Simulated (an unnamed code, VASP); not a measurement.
# SiC (Moissanite 3C): VASP beside the unnamed code

One calculation is typed for both programs; each brings its own data sets. How far apart do they land? The structure shown is the end of the unnamed-code relaxation below.

Program: the unnamed code. Level of theory: plane waves, with VASP 6.6.1 beside it; HSE06. Results are calculated unless marked as measured.

## 1. Set-up

It takes space group F-43m (No. 216, cubic). Conventional cell: a = 4.349 Å, b = 4.349 Å, c = 4.349 Å, α = 90.00°, β = 90.00°, γ = 90.00°. Si has 4 C at 1.88 Å nearest. Nearest to C lie 4 Si at 1.88 Å. Farther neighbours are not listed.

## 2. The unnamed code: relaxation, HSE06

The unnamed code runs on its default PAW (the set named soft_2) files.

This run makes the geometry at which the two programs are then compared.

The input, input.yaml:

```yaml
crystal:
  lattice:
    - [0.0, 2.1644841361, 2.1644841361]
    - [2.1644841361, 0.0, 2.1644841361]
    - [2.1644841361, 2.1644841361, 0.0]
  atoms:
    - { symbol: Si, position: [0.0, 0.0, 0.0] }
    - { symbol: C, position: [0.25, 0.25, 0.25] }
kpoints:
  mp_grid: { grid: [6, 6, 6] }
hamiltonian:
  xc: hse06
scf:
  occupations: { method: fixed }
output:
  forces: true
  stress: true
  eigenvalues: true
relax:
  adjacent_minimum: "off"
  f_tol: 0.001
  max_steps: 60
  cell: { stress_tol: 0.01 }
```

Run with:

```sh
> dft run input.yaml --threads 4 --pin off --max-ram 16384MiB --backend cpu --events-out ev --progress --plain --runs-dir out
```

Numbers of over 12 decimals in the logs are rounded to 6 here.

Log:

```text
Engine: dft, aarch64-unknown-linux-gnu
Pseudopotentials: kind: paw
Pseudopotential: Si, paw, valence charge 4, recommended cutoff 420 eV (normal), Si.paw
Pseudopotential: C, paw, valence charge 4, recommended cutoff 420 eV (normal), C.paw
Functional definition: HSE06
  parameter a = 0.25
  parameter omega = 0.11/bohr
  exchange = pbe_x - a*pbe_x_sr(omega) + a*exact_x_sr(omega)
  correlation = pbe_c
davidson cushion auto → on  (no smearing: the cushion is to keep the highest requested band from converging to the state above it; pin scf.eigensolver.cushion to override)
Crystal: 2 atoms, lattice volume = 20.281 Å³
Basis set: ecut = 420 eV, 411 PW (Γ), exchange–correlation on 48×48×48 points (8 copies of the dense FFT grid, shifted against one another)
Bands: 8, of which v1, the nominal top of the filled ones, is band 4 counted from 1 (3 counted from 0)
Symmetry: 24 space group operations
Space group: F-43m (ITA 216), of the structure as read, at distance tolerance 2.7e-5 Å
k-points: 16 of 216 (time reversal used)
Non-local potential: Si, projectors of the file, l = 0: 2, l = 1: 2, l = 2: 2
Non-local potential: C, projectors of the file, l = 0: 2, l = 1: 2, l = 2: 1
PAW form: soft (Blöchl's): semilocal exchange-correlation on the pseudo side does not see the compensation charge
PAW frozen core: Si, regenerated for the run's functional, and the local potential with it (the file was generated under x = pbe(κ = 0.804, μ = 0.219515), c = pbe(β = 0.066725))
PAW frozen core: C, regenerated for the run's functional, and the local potential with it (the file was generated under x = pbe(κ = 0.804, μ = 0.219515), c = pbe(β = 0.066725))
PAW one-centre angular grid: Si, 110 points (default); XC on 64 Gauss nodes
PAW one-centre angular grid: C, 110 points (default); XC on 64 Gauss nodes
Initial density: superposition of atomic densities (neutral atoms: chi_scale 0, normalization atom), corrected by the library's trained network
Initial wavefunctions: pseudopotential atomic-orbital guess
Functional: x = pbe(κ = 0.804, μ = 0.219515), c = pbe(β = 0.066725), warm-up for x = pbe(κ = 0.804, μ = 0.219515) + 0.25 (exact − pbe) at short range (hse, ω = 0.207870 Å⁻¹), c = pbe(β = 0.066725); HSE06 as pw.x's `hse` composes it (authors' and Libxc's form: `xc: wpbeh`)
SCF iter   1: F=—  HF=-887.127268 eV  |F-HF|=—  |Δ(HF+E_count)|=         —  Δρ=1.37e-3  dr2=2.43e-4  ethr=1.77e-3  ⟨swp⟩=6.1  Hψ=667  notcnv=0
preconditioner: auto → none  [insulator: Δε(μ)=1.319 eV  Ē_g=14.228 eV  n_scr=0 (ndim 8)  ℏωp=23.3 eV  f_vac=0.000]
iter 2 solved again at ethr=2.30e-7 eV; its pass at ethr=3.03e-6 eV (dr2=1.84e-5 eV) is discarded
SCF iter   2: F=-887.127413 eV  HF=-887.127368 eV  |F-HF|=4.45e-5  |Δ(HF+E_count)|=   1.00e-4  Δρ=5.55e-4  dr2=1.84e-5  ethr=2.30e-7  ⟨swp⟩=2.0  Hψ=770  notcnv=0
SCF 1 stopped early in 2 iterations: F = -887.127413 eV  dr2 = 1.84e-5
  greatest PAW one-centre occupation: 0.647 electrons in one spin orbital (limit 2), on the C atom at site 1 (counted from 0), in its partial waves of l = 0
Initial density: handed on by an earlier stage of this run
Initial wavefunctions: those handed on with the density
Functional: x = pbe(κ = 0.804, μ = 0.219515) + 0.25 (exact − pbe) at short range (hse, ω = 0.207870 Å⁻¹), c = pbe(β = 0.066725); HSE06 as pw.x's `hse` composes it (authors' and Libxc's form: `xc: wpbeh`)
Exchange kernel: α = 0.2500, screened, ω = 0.2079 Å⁻¹, Wigner–Seitz truncation, v(0) = 1040.2861 eV·Å³, q-mesh 6×6×6, nearest image of the exchange supercell L = 18.37 Å, pair-density grid 12×12×12, without the augmentation charges, whose exchange is taken in its separable form by FFT convolution over the k-point mesh (sized by the pseudopotential files, 18×18×18 at the most), smooth part of the exact exchange by density-matrix convolution
Frozen-core exchange: fock
SCF iter   1: F=—  HF=-887.780136 eV  |F-HF|=—  |Δ(HF+E_count)|=         —  Δρ=5.52e-3  dr2=3.85e-3  ethr=2.31e-6  ⟨swp⟩=6.2  Hψ=699  notcnv=0
preconditioner: auto → none  [insulator: Δε(μ)=2.186 eV  Ē_g=16.190 eV  n_scr=0 (ndim 8)  ℏωp=23.3 eV  f_vac=0.000]
SCF iter   2: F=—  HF=-887.778630 eV  |F-HF|=—  |Δ(HF+E_count)|=   1.51e-3  Δρ=2.59e-3  dr2=8.49e-4  ethr=2.31e-6  ⟨swp⟩=3.0  Hψ=448  notcnv=0
SCF iter   3: F=—  HF=-887.780452 eV  |F-HF|=—  |Δ(HF+E_count)|=   1.82e-3  Δρ=7.00e-4  dr2=1.09e-4  ethr=2.31e-6  ⟨swp⟩=3.0  Hψ=423  notcnv=0
SCF iter   4: F=—  HF=-887.780419 eV  |F-HF|=—  |Δ(HF+E_count)|=   3.28e-5  Δρ=2.09e-4  dr2=1.10e-5  ethr=1.25e-6  ⟨swp⟩=2.9  Hψ=347  notcnv=0
SCF iter   5: F=-887.780433 eV  HF=-887.780433 eV  |F-HF|=5.15e-7  |Δ(HF+E_count)|=   1.43e-5  Δρ=8.77e-5  dr2=1.27e-6  ethr=1.12e-7  ⟨swp⟩=2.9  Hψ=353  notcnv=0
SCF 2 stopped early in 5 iterations: F = -887.780433 eV  dr2 = 1.27e-6
[...]
Crystal: 2 atoms, lattice volume = 20.568 Å³
Exchange kernel: α = 0.2500, screened, ω = 0.2079 Å⁻¹, Wigner–Seitz truncation, v(0) = 1040.5621 eV·Å³, q-mesh 6×6×6, nearest image of the exchange supercell L = 18.45 Å, pair-density grid 12×12×12, without the augmentation charges, whose exchange is taken in its separable form by FFT convolution over the k-point mesh (sized by the pseudopotential files, 18×18×18 at the most), smooth part of the exact exchange by density-matrix convolution
[...]
SCF 16 converged in 2 iterations: F = -887.783372 eV  dr2 = 2.87e-13
  Residual-converged pass: ⟨swp⟩=4.0  Hψ=353  notcnv=0  max |occ|·‖R‖ = 9.6e-9 eV (tolerance 1.0e-8 eV)  dr2=2.95e-13  dr2_onsite=2.87e-14  max |Δocc| = 0.0e0
hybrid outer 2: dexx = +1.528e-12 eV, tail = 6.76e-13 eV, Δε = 3.14e-6 eV (about 2.29e-7 eV left of the loop's levels)
relax step   6: F+E_penalty+E_count = -887.78337222 eV  Δ(F+E_penalty+E_count) = +4.192e-6 eV  max|allowed force component| = 1.550e-16 eV/Å  Δτ_max = 0.0000 Å  P = +0.000 GPa  Ω = 20.568 Å³  energy of the carried Pulay correction = -4.558e-6 eV  (8 SCF iters, accepted)
Exchange kernel: α = 0.2500, screened, ω = 0.2079 Å⁻¹, Wigner–Seitz truncation, v(0) = 1040.5621 eV·Å³, q-mesh 6×6×6, nearest image of the exchange supercell L = 18.45 Å, pair-density grid 12×12×12, without the augmentation charges, whose exchange is taken in its separable form by FFT convolution over the k-point mesh (sized by the pseudopotential files, 18×18×18 at the most), smooth part of the exact exchange by density-matrix convolution
Frozen-core exchange: fock
iter 1 solved again at ethr=1.00e-12 eV; its pass at ethr=1.00e-1 eV (dr2=2.55e-13 eV) is discarded
SCF iter   1: F=—  HF=-887.783372 eV  |F-HF|=—  |Δ(HF+E_count)|=         —  Δρ=7.89e-8  dr2=3.21e-13  ethr=1.00e-12  ⟨swp⟩=9.4  Hψ=1067  notcnv=0  reapply=5
SCF iter   2: F=-887.783372 eV  HF=-887.783372 eV  |F-HF|=3.41e-13  |Δ(HF+E_count)|=    0.00e0  Δρ=3.94e-8  dr2=9.69e-14  ethr=1.00e-12  ⟨swp⟩=2.0  Hψ=320  notcnv=0
SCF 17 converged in 2 iterations: F = -887.783372 eV  dr2 = 9.69e-14
hybrid outer 1: dexx = +1.421e-14 eV, tail = 1.56e-13 eV
Exchange kernel: α = 0.2500, screened, ω = 0.2079 Å⁻¹, Wigner–Seitz truncation, v(0) = 1040.5621 eV·Å³, q-mesh 6×6×6, nearest image of the exchange supercell L = 18.45 Å, pair-density grid 12×12×12, without the augmentation charges, whose exchange is taken in its separable form by FFT convolution over the k-point mesh (sized by the pseudopotential files, 18×18×18 at the most), smooth part of the exact exchange by density-matrix convolution
Frozen-core exchange: fock
SCF iter   1: F=—  HF=-887.783372 eV  |F-HF|=—  |Δ(HF+E_count)|=         —  Δρ=4.00e-8  dr2=7.22e-14  ethr=1.00e-12  ⟨swp⟩=8.8  Hψ=614  notcnv=0
preconditioner: auto → none  [insulator: Δε(μ)=2.225 eV  Ē_g=16.056 eV  n_scr=0 (ndim 8)  ℏωp=23.2 eV  f_vac=0.000]
SCF iter   2: F=-887.783372 eV  HF=-887.783372 eV  |F-HF|=1.14e-13  |Δ(HF+E_count)|=  2.27e-13  Δρ=2.00e-8  dr2=1.76e-14  ethr=1.00e-12  ⟨swp⟩=2.0  Hψ=320  notcnv=0
SCF 18 converged in 2 iterations: F = -887.783372 eV  dr2 = 1.76e-14
  Residual-converged pass: ⟨swp⟩=2.0  Hψ=256  notcnv=0  max |occ|·‖R‖ = 6.2e-9 eV (tolerance 1.0e-8 eV)  dr2=1.77e-14  dr2_onsite=2.14e-15  max |Δocc| = 0.0e0
hybrid outer 2: dexx = +7.105e-15 eV, tail = 3.95e-14 eV, Δε = 3.23e-8 eV (about 3.23e-8 eV left of the loop's levels)
relax step   7: F+E_penalty+E_count = -887.78337222 eV  Δ(F+E_penalty+E_count) = -3.411e-13 eV  max|allowed force component| = 1.064e-16 eV/Å  Δτ_max = 0.0000 Å  P = +0.000 GPa  Ω = 20.568 Å³  stress off target by 2.92e-4 GPa  SCF on the basis re-selected at this cell (its energy is not comparable with the rows above)  (4 SCF iters)
basis re-selected at this cell: Δ(F+E_penalty+E_count) = -3.411e-13 eV, ΔP = +0.000 GPa vs the last step (what re-selecting the basis moved, of the pressure what is left beyond the Pulay correction that the steps carried, after the strain that the cell walked since its last selection, with what the two solves' SCF thresholds leave and, on support functions, any second-order correction that the steps lacked; it is no  [...]
hybrid SCF converged: 2 outer / 4 inner (+0 warm-up), last move |dexx| = 7.11e-15 eV, tail = 3.95e-14 eV
Stability not checked: this state was not tested for a lower state beside it, because the functional holds exact exchange (a hybrid, or Hartree-Fock), whose exchange loop this test does not read (fock_operator; see scf.lower_state_search)
Free energy (F): -887.783372 eV
Frozen-core exchange: fock
Harris-Foulkes:  -887.783372 eV  (|F-HF|=1.14e-13)
Internal energy: -887.783372 eV  (E = F + TS)
E sigma→0 (E₀):  -887.783372 eV
Fermi energy:    8.949621 eV
--- Per-component energies (eV) ---
  E_band       = 19.628557
  E_kinetic    = 136.078624
  E_local      = -102.988131  (includes V_loc(G=0)·N_el)
  E_nonlocal   = 50.636663
  E_hartree    = 32.110409
  E_xc         = -85.805185
  E_vxc        = -88.459226  (∫ρ·V_xc dr)
  E_exx        = -15.232199  (= α·E_x^exact, valence–valence)
  E_paw        = -617.150753  (= ΣΔE_a)
  E_vpaw       = -9.395805  (= ΣTr[D̂ρ^β])
  E_aug_tail   = 0.000014  (compensation charges beyond the density's cutoff)
  E_ewald      = -285.356479
  E_core_change = -0.076335  (= ΣΔE_core)
  E_smearing   = -0.000000  (= −TS)
  E_closure    = -0.000000  (closes the sum)
  Σ components = -887.783372   (vs F -887.783372, Δ=0.00e0)
--- Forces (eV/Å), atoms counted from 1 ---
  atom   1  Si     0.00000000    -0.00000000    -0.00000000
  atom   2  C     -0.00000000     0.00000000     0.00000000
  max |Σ_I F_I| component: 7.40e-17 eV/Å
--- Stress (GPa, compression-positive) ---
        0.000292      -0.000000       0.000000
       -0.000000       0.000292       0.000000
        0.000000       0.000000       0.000292
  P = ⅓ Tr σ = 0.0003 GPa (0.003 kbar)
--- Band table (eV; the first three rows and the last of 16) ---
  k-point 0: bands = ["-8.0741", "8.9496", "8.9496", "8.9496", "16.5418", "17.5923", "17.5923", "17.5923"]
  k-point 1: bands = ["-7.4857", "6.3669", "8.5922", "8.5922", "16.5993", "18.1577", "18.1577", "18.7863"]
  k-point 2: bands = ["-5.8217", "2.1589", "8.0261", "8.0261", "15.9009", "17.9183", "17.9183", "20.4424"]
  k-point 15: bands = ["-2.4577", "0.9706", "4.0144", "4.2045", "13.9756", "17.3104", "21.4087", "22.8634"]
--- Relaxed structure (5 steps of the walk, 5 accepted, 2 SCFs on fresh bases) ---
  F+E_penalty+E_count = -887.78337222 eV   max|allowed force component| = 1.064e-16 eV/Å   (the final SCF, on the basis selected at the relaxed cell)
  cell:  # Å, volume = 20.5676 Å³
    - [0, 2.174627, 2.174627]
    - [2.174627, 0, 2.174627]
    - [2.174627, 2.174627, 0]
  atoms:
    - { symbol: Si, position: [0, 0, 0] }
    - { symbol: C, position: [0.25, 0.25, 0.25] }
```

The job ended after 17 s (4 threads of Arm Neoverse V1, shared host; peak memory 0.59 GiB).

Reading the cycles: dr2 is the Hartree energy of the density residual (eV), the measure of convergence; HF is the Harris–Foulkes estimate of the energy, which meets the free energy F at convergence.

(Continued in part 2 of 2.)

[Lines on the potential files, build, host, timing and source positions are cut from VASP's logs without a mark.]

[Logs are printed without paths, hosts, clocks, repeated set-up lines and the standing remarks that a program may print on its own settings, such as how far it seeks lower states.]

[Hosts, paths, dates, database ids (printed as entryN), source tags and the programs' standing remarks are cut or masked in the printed files.]

[VASP runs that did not converge can be left out without a line of their own.]
